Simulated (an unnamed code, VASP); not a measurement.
# Cross-check of EuS between VASP and the unnamed code

Aim: how closely do two programs agree when they are given the same cell, functional and k mesh? The cell is taken from a series of VASP runs on this material, whose earlier steps may have relaxed, scaled or displaced it; both programs get it as it stands.

Method: plane waves, with VASP 6.6.1 beside it; band structure at PBE0, in the unnamed code.

### Step 1. The structure

The structure is cubic, space group Fm-3m (No. 225). Conventional cell: a = 5.969 Å, b = 5.969 Å, c = 5.969 Å, α = 90.00°, β = 90.00°, γ = 90.00°. Eu has 6 S at 2.98 Å nearest. S has 6 Eu at 2.98 Å nearest. Farther neighbours and most contacts between anions are not listed.

Coordinates:

```cif
data_structure
_symmetry_space_group_name_H-M 'P 1'
_symmetry_Int_Tables_number 1
_cell_length_a 4.2207
_cell_length_b 4.2207
_cell_length_c 4.2207
_cell_angle_alpha 60.000
_cell_angle_beta 60.000
_cell_angle_gamma 60.000
_cell_volume 53.17
loop_
_atom_site_label
_atom_site_type_symbol
_atom_site_fract_x
_atom_site_fract_y
_atom_site_fract_z
_atom_site_occupancy
Eu1 Eu 0.00000 0.00000 0.00000 1
S2 S 0.50000 0.50000 0.50000 1
```

### Step 2. The unnamed code: band structure, PBE0

The unnamed code runs on its default PAW (the set named soft_2) files.

With cell and atoms fixed, the geometry can't cause a difference; cores, projectors, grids and the points listed under the comparison can.

Input file input.yaml:

```yaml
crystal:
  lattice:
    - [0.0, 2.9845, 2.9845]
    - [2.9845, 0.0, 2.9845]
    - [2.9845, 2.9845, 0.0]
  atoms:
    - { symbol: Eu, position: [0.0, 0.0, 0.0], spin: 7.0 }
    - { symbol: S, position: [0.5, 0.5, 0.5] }
hamiltonian:
  xc: pbe0
  pseudopotentials: { kind: paw }
magnetization:
  spin_polarized: true
kpoints:
  mp_grid: { grid: [4, 4, 4] }
  band_path:
    path:
      - [0.0, 0.0, 0.0]
      - [0.5, 0.0, 0.5]
      - [0.5, 0.22222, 0.72222]
      - [0.40278, 0.34722, 0.75]
      - [0.125, 0.125, 0.25]
      - [0.27778, 0.27778, 0.27778]
      - [0.55556, 0.38889, 0.55556]
      - [0.58333, 0.25, 0.66667]
      - [0.5, 0.30556, 0.69444]
      - [0.48611, 0.48611, 0.52778]
      - [0.625, 0.25, 0.625]
      - [0.5, 0.0, 0.5]
    npoints: 1
scf:
  occupations: { method: gaussian, width: 0.03 }
  n_extra_bands: 12
output:
  forces: true
  stress: true
  eigenvalues: true
  write_density: true
  write_potential: true
  elf: true
  volumetric_format: npy
```

Launch:

```console
$ dft run input.yaml --threads 4 --pin off --max-ram 9216MiB --backend cpu --events-out ev --progress --plain --runs-dir out
```

Numbers of over 12 decimals in the logs are rounded to 6 here.

The program printed:

```text
Warning: output.stress: scf.convergence.dr2_threshold = 1e-7 eV (the SCF's general default) is looser than the 2e-10 eV advised for a printed stress (1e-10 eV for each atom of the cell: 2). What an SCF threshold leaves in a stress goes as its square root, and in the free energy as the threshold itself, and one threshold admits the most on a small cell: [figures from the program's tests cut] Set scf.convergence.dr2_threshold to 2e-10 eV or tighter. The threshold is an SCF's pass mark: one that does not reach it within its budget of iterations ends unconverged, or closes short of it on a stop that the run arms, and scf.convergence.dr2_threshold's page says what that costs each kind of run
Warning: output.stress: scf.exx.energy_threshold = 1e-6 eV is looser than the 2e-8 eV advised for a stress under a hybrid functional (1e-8 eV for each atom of the cell: 2). Every SCF of the exchange loop can meet its threshold on dr2 while the loop round them stops early: no threshold on dr2 bounds what that leaves in the stress. Set scf.exx.energy_threshold to 2e-8 eV or tighter. The threshold is the loop's pass mark: a loop that does not reach it within its budget of cycles ends unconverged, and scf.exx.energy_threshold's page has the law
scf.n_extra_bands = 12 over 12 filled bands (N_el = 23.0): the run solves 24 bands
Engine: dft, aarch64-unknown-linux-gnu
Pseudopotentials: kind: paw
Pseudopotential: Eu, paw, valence charge 17, recommended cutoff 420 eV (normal), Eu.paw
Pseudopotential: S, paw, valence charge 6, recommended cutoff 420 eV (normal), S.paw
Functional definition: PBE0
  parameter a = 0.25
  parameter kappa = 0.804
  parameter beta = 0.066725
  exchange = (1 - a)*pbe_x(kappa = kappa, mu = beta*pi^2/3) + a*exact_x
  correlation = pbe_c(beta = beta)
Crystal: 2 atoms, lattice volume = 53.167 Å³
Basis set: ecut = 420 eV, 1037 PW (Γ), exchange–correlation on 60×60×60 points (8 copies of the dense FFT grid, shifted against one another)
Bands: 24, of which v1, the nominal top of the filled ones, is band 12 counted from 1 (11 counted from 0)
Symmetry: 48 space group operations
Space group: Fm-3m (ITA 225), of the structure as read, at distance tolerance 3.8e-5 Å
Magnetic group: BNS 225.116 (UNI 1618), of the structure as read, at distance tolerance 3.8e-5 Å
k-points: 8 of 64
Non-local potential: Eu, projectors of the file, l = 0: 3, l = 1: 2, l = 2: 2, l = 3: 3
Non-local potential: S, projectors of the file, l = 0: 2, l = 1: 2, l = 2: 2
PAW form: soft (Blöchl's): semilocal exchange-correlation on the pseudo side does not see the compensation charge
PAW frozen core: Eu, regenerated for the run's functional, and the local potential with it (the file was generated under x = pbe(κ = 0.804, μ = 0.219515), c = pbe(β = 0.066725))
PAW frozen core: S, regenerated for the run's functional, and the local potential with it (the file was generated under x = pbe(κ = 0.804, μ = 0.219515), c = pbe(β = 0.066725))
PAW one-centre angular grid: Eu, 590 points (default); XC on 64 Gauss nodes
PAW one-centre angular grid: S, 110 points (default); XC on 64 Gauss nodes
Initial density: superposition of atomic densities (chi_scale 0.1, normalization cell)
Starting moments: Σ|m| = 7 μB on 1 of 2 sites
Initial wavefunctions: pseudopotential atomic-orbital guess
Functional: x = pbe(κ = 0.804, μ = 0.219515), c = pbe(β = 0.066725), warm-up for x = 0.75 pbe(κ = 0.804, μ = 0.219515) + 0.25 exact, c = pbe(β = 0.066725)
iter 1 solved again at ethr=1.26e-2 eV; its pass at ethr=1.00e-1 eV (dr2=2.91e0 eV) is discarded
SCF iter   1: F=—  HF=-9670.899516 eV  |F-HF|=—  |Δ(HF+E_count)|=         —  Δρ=2.80e-1 (↑2.80e-1 ↓2.11e-1)  dr2=2.91e0  dr2_m=2.93e1  M=7.000 μB ∫|m|=7.240 μB  β_m=1.00  ethr=1.26e-2  ⟨swp⟩=2.4  Hψ=1859  notcnv=0
preconditioner: auto → none  [insulator: Δε(μ)=0.403 eV  Ē_g=12.997 eV  σ=0.030 eV  W_gap=1.00  n_scr=14 (ndim 8)  ℏωp=23.3 eV  f_vac=0.000  D(μ)=0.00/eV (n_scr^D=0)]
SCF iter   2: F=—  HF=-9664.367296 eV  |F-HF|=—  |Δ(HF+E_count)|=    6.53e0  Δρ=2.33e-2 (↑1.02e-2 ↓2.33e-2)  dr2=4.70e-1  dr2_m=6.08e-2  M=6.906 μB ∫|m|=7.042 μB  β_m=0.30  ethr=1.26e-2  ⟨swp⟩=3.7  Hψ=1041  notcnv=0  defer=2
SCF iter   3: F=—  HF=-9668.362046 eV  |F-HF|=—  |Δ(HF+E_count)|=    3.99e0  Δρ=3.67e-2 (↑3.67e-2 ↓1.02e-2)  dr2=4.18e-1  dr2_m=2.38e-1  M=7.000 μB ∫|m|=7.160 μB  β_m=1.00  ethr=2.04e-3  ⟨swp⟩=3.5  Hψ=992  notcnv=0  defer=2
iter 4 solved again at ethr=9.76e-5 eV; its pass at ethr=1.82e-3 eV (dr2=2.25e-2 eV) is discarded
SCF iter   4: F=—  HF=-9670.383743 eV  |F-HF|=—  |Δ(HF+E_count)|=    2.02e0  Δρ=5.35e-3 (↑5.35e-3 ↓4.47e-3)  dr2=1.91e-2  dr2_m=4.82e-3  M=6.906 μB ∫|m|=7.046 μB  β_m=0.30  ethr=9.76e-5  ⟨swp⟩=3.4  Hψ=1725  notcnv=0  defer=2
eigensolver tolerance schedule: the retry pair's looser diagonalisation over-reported the residual by 0.17 of it (diagonalisation noise at 0.18 of the residual, at the tolerance the schedule requests for it); recorded, not acted on — ethr = c·dr2/N_el stays at c = 1.0e-1
SCF iter   5: F=—  HF=-9671.657163 eV  |F-HF|=—  |Δ(HF+E_count)|=    1.27e0  Δρ=4.26e-3 (↑3.60e-3 ↓4.26e-3)  dr2=7.70e-4  dr2_m=7.26e-3  M=6.906 μB ∫|m|=7.039 μB  β_m=0.30  ethr=8.32e-5  ⟨swp⟩=3.7  Hψ=1043  notcnv=0
[...]
Frozen-core exchange: fock
[...]
preconditioner: auto → none  [insulator: Δε(μ)=1.289 eV  Ē_g=16.881 eV  σ=0.030 eV  W_gap=1.00  n_scr=14 (ndim 8)  ℏωp=23.3 eV  f_vac=0.000  D(μ)=0.00/eV (n_scr^D=0)]
[...]
SCF 3 stopped early in 4 iterations: F = -9674.592216 eV  dr2 = 2.29e-4
hybrid outer 2: dexx = +4.189e-3 eV, tail = 1.53e-3 eV, Δε = 7.44e-1 eV (about 1.20e-1 eV left of the loop's levels)
Frozen-core exchange: fock
[...]
preconditioner: auto → none  [insulator: Δε(μ)=1.439 eV  Ē_g=16.867 eV  σ=0.030 eV  W_gap=1.00  n_scr=14 (ndim 8)  ℏωp=23.3 eV  f_vac=0.000  D(μ)=0.00/eV (n_scr^D=0)]
[...]
SCF iter   4: F=—  HF=-9674.592412 eV  |F-HF|=—  |Δ(HF+E_count)|=   1.00e-4  Δρ=4.62e-5 (↑3.41e-5 ↓4.62e-5)  dr2=2.75e-6  dr2_m=3.40e-7  M=7.000 μB ∫|m|=7.115 μB  β_m=0.76  ethr=2.56e-10  ⟨swp⟩=5.2  Hψ=1375  notcnv=0
SCF iter   5: F=—  HF=-9674.592412 eV  |F-HF|=—  |Δ(HF+E_count)|=   8.45e-7  Δρ=3.72e-5 (↑3.72e-5 ↓5.02e-6)  dr2=7.40e-7  dr2_m=1.86e-7  M=7.000 μB ∫|m|=7.115 μB  β_m=0.76  ethr=2.56e-10  ⟨swp⟩=4.4  Hψ=1070  notcnv=0
SCF iter   6: F=—  HF=-9674.592411 eV  |F-HF|=—  |Δ(HF+E_count)|=   3.85e-8  Δρ=2.27e-5 (↑2.27e-5 ↓3.15e-6)  dr2=4.46e-7  dr2_m=6.57e-8  M=7.000 μB ∫|m|=7.115 μB  β_m=0.76  ethr=2.56e-10  ⟨swp⟩=3.5  Hψ=695  notcnv=0
SCF iter   7: F=—  HF=-9674.592411 eV  |F-HF|=—  |Δ(HF+E_count)|=   5.83e-8  Δρ=2.69e-6 (↑2.69e-6 ↓2.72e-7)  dr2=2.16e-7  dr2_m=9.88e-10  M=7.000 μB ∫|m|=7.115 μB  β_m=0.79  ethr=2.56e-10  ⟨swp⟩=3.6  Hψ=830  notcnv=0
SCF iter   8: F=—  HF=-9674.592412 eV  |F-HF|=—  |Δ(HF+E_count)|=   1.07e-6  Δρ=9.48e-6 (↑4.71e-6 ↓9.48e-6)  dr2=4.75e-8  dr2_m=2.16e-8  M=7.000 μB ∫|m|=7.115 μB  β_m=0.79  ethr=1.07e-11  ⟨swp⟩=5.3  Hψ=1243  notcnv=0
SCF iter   9: F=—  HF=-9674.592412 eV  |F-HF|=—  |Δ(HF+E_count)|=   6.27e-9  Δρ=8.24e-7 (↑7.30e-7 ↓8.24e-7)  dr2=1.55e-8  dr2_m=2.15e-10  M=7.000 μB ∫|m|=7.115 μB  β_m=0.85  ethr=1.07e-11  ⟨swp⟩=4.1  Hψ=901  notcnv=0
Mixer restart at iter 9: flushing history
SCF iter  10: F=-9674.592413 eV  HF=-9674.592413 eV  |F-HF|=1.14e-9  |Δ(HF+E_count)|=   6.55e-8  Δρ=2.39e-6 (↑1.59e-6 ↓2.39e-6)  dr2=1.67e-9  dr2_m=1.92e-9  M=7.000 μB ∫|m|=7.115 μB  ethr=1.82e-12  ⟨swp⟩=5.2  Hψ=961  notcnv=0
SCF 4 converged in 10 iterations: F = -9674.592413 eV  dr2 = 1.67e-9
  Residual-converged pass: ⟨swp⟩=1.9  Hψ=417  notcnv=0  max |occ|·‖R‖ = 2.4e-6 eV (tolerance 2.4e-6 eV)  dr2=1.67e-9  dr2_m=1.92e-9  dr2_onsite=3.70e-10  max |Δocc| = 9.0e-261
hybrid outer 3: dexx = +1.885e-5 eV, tail = 8.43e-8 eV, magnetization grown 1.0042 times (not accepted), Δε = 2.81e-2 eV (about 5.96e-4 eV left of the loop's levels)
Frozen-core exchange: fock
SCF iter   1: F=—  HF=-9674.592413 eV  |F-HF|=—  |Δ(HF+E_count)|=         —  Δρ=2.60e-6 (↑2.60e-6 ↓2.60e-6)  dr2=1.72e-9  dr2_m=2.26e-9  M=7.000 μB ∫|m|=7.115 μB  β_m=0.30  ethr=1.83e-9  ⟨swp⟩=3.3  Hψ=853  notcnv=0
preconditioner: auto → none  [insulator: Δε(μ)=1.433 eV  Ē_g=16.864 eV  σ=0.030 eV  W_gap=1.00  n_scr=14 (ndim 8)  ℏωp=23.3 eV  f_vac=0.000  D(μ)=0.00/eV (n_scr^D=0)]
SCF iter   2: F=-9674.592413 eV  HF=-9674.592413 eV  |F-HF|=8.77e-10  |Δ(HF+E_count)|=   1.96e-9  Δρ=1.90e-6 (↑1.90e-6 ↓1.84e-6)  dr2=5.08e-10  dr2_m=1.32e-9  M=7.000 μB ∫|m|=7.115 μB  ethr=7.33e-12  ⟨swp⟩=4.1  Hψ=833  notcnv=0
SCF 5 converged in 2 iterations: F = -9674.592413 eV  dr2 = 5.08e-10
  Residual-converged pass: ⟨swp⟩=2.4  Hψ=519  notcnv=0  max |occ|·‖R‖ = 2.4e-6 eV (tolerance 2.4e-6 eV)  dr2=5.11e-10  dr2_m=1.32e-9  dr2_onsite=2.98e-10  max |Δocc| = 1.0e-260
hybrid outer 4: dexx = +9.987e-10 eV, tail = 4.29e-9 eV, Δε = 3.77e-4 eV (about 1.33e-4 eV left of the loop's levels), ΔF = 1.97e-30 eV/Å (tail inf)
NSCF: frozen V_eff on 12 k-points
this state was not tested for a lower state beside it, because the functional holds exact exchange (a hybrid, or Hartree-Fock), whose exchange loop this test does not read (fock_operator); the stability check (scf.self_checks: high) cannot read this state: a pseudopotential is PAW: the check reads norm-conserving sets alone
hybrid SCF converged: 4 outer / 27 inner (+21 warm-up), last move |dexx| = 9.99e-10 eV, tail = 4.29e-9 eV
Magnetization: 7.0000 μB (15.0000 up, 8.0000 down)
Absolute magnetization: 7.1145 μB (∫|ρ↑−ρ↓|, with the PAW one-centre terms)
Spin contamination: 0.0083 ħ² per cell (⟨S²⟩ above its minimum at these occupations)
Per-site moments (μB) at R_I (Å): [(6.891459, 1.23110625), (-0.054230, 1.23110625)]
Free energy (F): -9674.592413 eV
Frozen-core exchange: fock
Harris-Foulkes:  -9674.592413 eV  (|F-HF|=8.77e-10)
Internal energy: -9674.592413 eV  (E = F + TS)
E sigma→0 (E₀):  -9674.592413 eV
Fermi energy:    9.459412 eV
--- Per-component energies (eV) ---
  E_band       = -46.290240
  E_kinetic    = 454.573518
  E_local      = -2174.727693  (includes V_loc(G=0)·N_el)
  E_nonlocal   = 512.112859
  E_hartree    = 867.353555
  E_xc         = -211.130652
  E_vxc        = -223.692926  (∫ρ·V_xc dr)
  E_exx        = -73.303538  (= α·E_x^exact, valence–valence)
  E_paw        = -6984.155375  (= ΣΔE_a)
  E_vpaw       = -202.656004  (= ΣTr[D̂ρ^β])
  E_aug_tail   = 0.000001  (compensation charges beyond the density's cutoff)
  E_ewald      = -2065.483896
  E_core_change = 0.168808  (= ΣΔE_core)
  E_smearing   = -0.000000  (= −TS)
  E_closure    = -0.000000  (closes the sum)
  Σ components = -9674.592413   (vs F -9674.592413, Δ=1.82e-12)
--- Forces (eV/Å), atoms counted from 1 ---
  atom   1  Eu    -0.00000000     0.00000000     0.00000000
  atom   2  S      0.00000000    -0.00000000     0.00000000
  max |Σ_I F_I| component: 3.98e-30 eV/Å
--- Stress (GPa, compression-positive) ---
        0.212351      -0.000000       0.000000
        0.000000       0.212351       0.000000
       -0.000000       0.000000       0.212351
  P = ⅓ Tr σ = 0.2124 GPa (2.124 kbar)
--- Band table (eV; the first three rows and the last of 16) ---
  k-point 0 ↑: bands = [... 8 lower, 8.0475, 8.2049, 8.2049, 8.2049, 8.7429, 8.7429, 8.7429, 11.9595, ... 8 higher]
  k-point 1 ↑: bands = [... 8 lower, 8.0678, 8.1336, 8.1336, 8.2052, 8.2988, 8.3308, 8.3308, 12.5997, ... 8 higher]
  k-point 2 ↑: bands = [... 8 lower, 8.0629, 8.0734, 8.0734, 8.1702, 8.1702, 8.1986, 8.2053, 13.9962, ... 8 higher]
  k-point 7 ↓: bands = [... 8 lower, 13.4554, 13.4554, 15.6402, 16.3719, 17.7012, 18.9652, 18.9652, 19.4573, ... 8 higher]
```

Run time: 40 s. Hardware: 4 threads of Arm Neoverse V2, shared host; peak memory 0.71 GiB.

Reading the cycles: dr2 is the Hartree energy of the density residual (eV), the measure of convergence; HF is the Harris–Foulkes estimate of the energy, which meets the free energy F at convergence.

[end of part 1 of 2]

[Lines on the potential files, build, host, timing and source positions are cut from VASP's logs without a mark.]

[Logs are printed without paths, hosts, clocks, repeated set-up lines and the standing remarks that a program may print on its own settings, such as how far it seeks lower states.]

[Hosts, paths, dates, database ids (printed as entryN), source tags and the programs' standing remarks are cut or masked in the printed files.]
